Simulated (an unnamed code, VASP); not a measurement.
# Cross-check of SnSe2O6 (Pa-3) between VASP and the unnamed code, part 2 of 2

One calculation is typed for both programs; each brings its own data sets. How far apart do they land? Of the first pair: The structure shown is the start of the unnamed-code relaxation below; VASP solves that cell, so the two are compared at the walk's first step.

VASP 6.6.1 and the unnamed code.

So far. Step 3 (VASP: single point, r2SCAN, start cell, pair 1): The run ends at a pressure of 0.05 GPa, with forces up to 0.016 eV/Å.

## Step 6: VASP: single point, r2SCAN, relaxed cell, pair 2

Level of this step: r2SCAN; plane waves and PAW (Sn_d, Se, O) (VASP).

The same cell, functional, mesh and smearing now go to VASP, with its own data sets.

File INCAR:

```
SYSTEM = SnSe2O6
PREC = Accurate
ENCUT = 660
EDIFF = 1E-06
NELM = 120
ISMEAR = -1
SIGMA = 0.01
LREAL = Auto
ALGO = Normal
METAGGA = R2SCAN
LASPH = .TRUE.
NBANDS = 152
LORBIT = 11
LWAVE = .FALSE.
LCHARG = .FALSE.
ISIF = 2
GGA_COMPAT = .FALSE.
EFERMI = MIDGAP
LMIXTAU = .TRUE.
KPAR = 4
```

File POSCAR:

```
SnSe2O6
1.0
    8.2211653961      0.0000000000      0.0000000000
    0.0000000000      8.2211653961      0.0000000000
    0.0000000000      0.0000000000      8.2211653961
Sn Se O
4 8 24
Direct
    0.5000000000      0.5000000000      1.0000000000
    0.5000000000      1.0000000000      0.5000000000
    1.0000000000      1.0000000000      1.0000000000
    1.0000000000      0.5000000000      0.5000000000
    0.8334477455      0.1665522545      0.6665522545
    0.1665522545      0.8334477455      0.3334477455
    0.6665522545      0.6665522545      0.6665522545
    0.1665522545      0.6665522545      0.8334477455
    0.3334477455      0.1665522545      0.8334477455
    0.8334477455      0.3334477455      0.1665522545
    0.6665522545      0.8334477455      0.1665522545
    0.3334477455      0.3334477455      0.3334477455
    0.2447428111      0.4653261499      0.4668571581
    0.9668571581      0.2447428111      0.0346738501
    0.0331428419      0.7447428111      0.4653261499
    0.4668571581      0.2552571889      0.9653261499
    0.2552571889      0.9653261499      0.4668571581
    0.5346738501      0.5331428419      0.7552571889
    0.9653261499      0.0331428419      0.7552571889
    0.5331428419      0.7447428111      0.0346738501
    0.5346738501      0.9668571581      0.2552571889
    0.4653261499      0.0331428419      0.7447428111
    0.7552571889      0.9653261499      0.0331428419
    0.2552571889      0.5346738501      0.9668571581
    0.0346738501      0.5331428419      0.7447428111
    0.0346738501      0.9668571581      0.2447428111
    0.2447428111      0.0346738501      0.9668571581
    0.4653261499      0.4668571581      0.2447428111
    0.7552571889      0.5346738501      0.5331428419
    0.9653261499      0.4668571581      0.2552571889
    0.0331428419      0.7552571889      0.9653261499
    0.4668571581      0.2447428111      0.4653261499
    0.5331428419      0.7552571889      0.5346738501
    0.9668571581      0.2552571889      0.5346738501
    0.7447428111      0.0346738501      0.5331428419
    0.7447428111      0.4653261499      0.0331428419
```

File KPOINTS:

```
Automatic mesh
0
Gamma
4 4 4
0 0 0
```

Potentials, in the order of the species: Sn_d, Se and O (PBE family, release 64).

Run with:

```sh
$ mpirun -np 4 vasp_std
```

Log:

```text
[banner, memory and clock lines left out]
running    4 mpi-ranks, on    1 nodes
[...]
[... a notice as in an earlier step ...]

 LDA part: xc-table for (None), standard interpolation
 POSCAR, INCAR and KPOINTS ok, starting setup
[...]
entering main loop
       N       E                     dE             d eps       ncg     rms          rms(c)
DAV:   1     0.393730272379E+04    0.39373E+04   -0.12325E+05  3352   0.222E+03
DAV:   2     0.280721042071E+03   -0.36566E+04   -0.35103E+04  3784   0.610E+02
DAV:   3    -0.441682634621E+03   -0.72240E+03   -0.69418E+03  3712   0.259E+02
DAV:   4    -0.504923602300E+03   -0.63241E+02   -0.61777E+02  3896   0.816E+01
[...]
DAV:  21    -0.398143900196E+03   -0.16789E-04   -0.53973E-06  3120   0.122E-02    0.104E-03
DAV:  22    -0.398143901430E+03   -0.12339E-05   -0.60161E-07  2112   0.403E-03    0.843E-04
DAV:  23    -0.398143900801E+03    0.62965E-06   -0.30196E-07  1800   0.256E-03
   1 F= -.39814390E+03 E0= -.39814390E+03  d E =0.000000E+00
```

From OUTCAR (step 6):

```text
  Total        2.9945613      2.9945613      2.9945613     -0.0000000      0.0000000      0.0000000
  in kB        8.6346281      8.6346281      8.6346281     -0.0000000      0.0000000      0.0000000
  external PRESSURE =       8.6346281 kB  Pullay stress =       0.0000000 kB

 POSITION                                       TOTAL-FORCE (eV/Angst)
 -----------------------------------------------------------------------------------
      4.11058      4.11058      0.00000        -0.000000      0.000000      0.000000
      4.11058      0.00000      4.11058        -0.000000      0.000000      0.000000
      0.00000      0.00000      0.00000        -0.000000      0.000000      0.000000
      0.00000      4.11058      4.11058        -0.000000      0.000000      0.000000
      6.85191      1.36925      5.47984        -0.186665      0.186665      0.186665
      1.36925      6.85191      2.74133         0.186665     -0.186665     -0.186665
      5.47984      5.47984      5.47984         0.186665      0.186665      0.186665
      1.36925      5.47984      6.85191         0.186665      0.186665     -0.186665
      2.74133      1.36925      6.85191        -0.186665      0.186665     -0.186665
      6.85191      2.74133      1.36925        -0.186665     -0.186665      0.186665
      5.47984      6.85191      1.36925         0.186665     -0.186665      0.186665
      2.74133      2.74133      2.74133        -0.186665     -0.186665     -0.186665
      2.01207      3.82552      3.83811        -0.032702      0.119546      0.120622
      7.94869      2.01207      0.28506         0.120622     -0.032702     -0.119546
[...]
-----------------------------------------------------------------------------------
    total drift:                                0.000000      0.000000      0.000000

  FREE ENERGIE OF THE ION-ELECTRON SYSTEM (eV)
  ---------------------------------------------------
  free  energy   TOTEN  =      -398.1439008006 eV

  energy  without entropy=     -398.1439008006  energy(sigma->0) =     -398.14390080

[... 1 part as in an earlier step ...]

[... 2 further parts left out ...]
[key lines of the parts left out:]
E-fermi :   2.6730
```

The run ends at a pressure of 0.86 GPa, with forces up to 0.32 eV/Å.

## Step 7: Side by side

What differs besides the data sets and the points named for the pairs above, as far as they apply: the data sets hold 328 valence electrons in the unnamed code (on its PAW soft_1 files) and 248 in VASP; the cutoff is 500 eV in the unnamed code and 660 eV in VASP (PREC = Accurate, projectors in real space); the unnamed code's pressure holds a Pulay correction, VASP's none. Total energies have different zeros and are not compared.

Both answers:

```
              quantity  unnamed  VASP  difference
        pressure (GPa)    0.01   0.86       -0.85
gap on the k mesh (eV)   3.723  3.712      +0.012
```

Forces on 7 of the 36 atoms, those with the largest forces and the largest differences (eV/Å; atoms numbered as in POSCAR):

```
atom      unnamed x, y, z            VASP x, y, z
 Se5  0.000, 0.000, 0.000    -0.187, 0.187, 0.187
 Se6  0.000, 0.000, 0.000   0.187, -0.187, -0.187
 Se7  0.000, 0.000, 0.000     0.187, 0.187, 0.187
 Se8  0.000, 0.000, 0.000    0.187, 0.187, -0.187
Se10  0.000, 0.000, 0.000   -0.187, -0.187, 0.187
Se11  0.000, 0.000, 0.000    0.187, -0.187, 0.187
Se12  0.000, 0.000, 0.000  -0.187, -0.187, -0.187
```

The forces differ by 120 meV/Å r.m.s., where the r.m.s. force is 0.004 eV/Å in the unnamed code and 0.120 eV/Å in VASP: the atoms lie near their places of rest in the unnamed code, so a percentage would say little (all taken over all components). A gap on the mesh is an upper bound, since the band edges may lie between its points.

## Step 8: Results

| Item | Value |
| --- | --- |
| r.m.s. force difference (single point, r2SCAN, start cell, pair 1) | 118 meV/Å |
| r.m.s. force difference (single point, r2SCAN, relaxed cell, pair 2) | 120 meV/Å |
| difference in pressure (single point, r2SCAN, relaxed cell, pair 2) | -0.85 GPa |

The r.m.s. force difference is 120 meV/Å (single point, r2SCAN, relaxed cell, pair 2), beyond the 12 meV/Å picked in this series as the mark of a large difference. The data sets hold unlike numbers of valence electrons (328 in the unnamed code and 248 in VASP), so part of the differences may come from the potentials. What causes the difference of the single point, r2SCAN, start cell, pair 1 pair stays open here. What causes the difference of the single point, r2SCAN, relaxed cell, pair 2 pair stays open here. How closely two codes agree says nothing of how well the functional describes the real material.

[Lines on the potential files, build, host, timing and source positions are cut from VASP's logs without a mark.]

[Logs are printed without paths, hosts, clocks, repeated set-up lines and the standing remarks that a program may print on its own settings, such as how far it seeks lower states.]

[Hosts, paths, dates, database ids (printed as entryN), source tags and the programs' standing remarks are cut or masked in the printed files.]

[VASP runs that did not converge can be left out without a line of their own.]
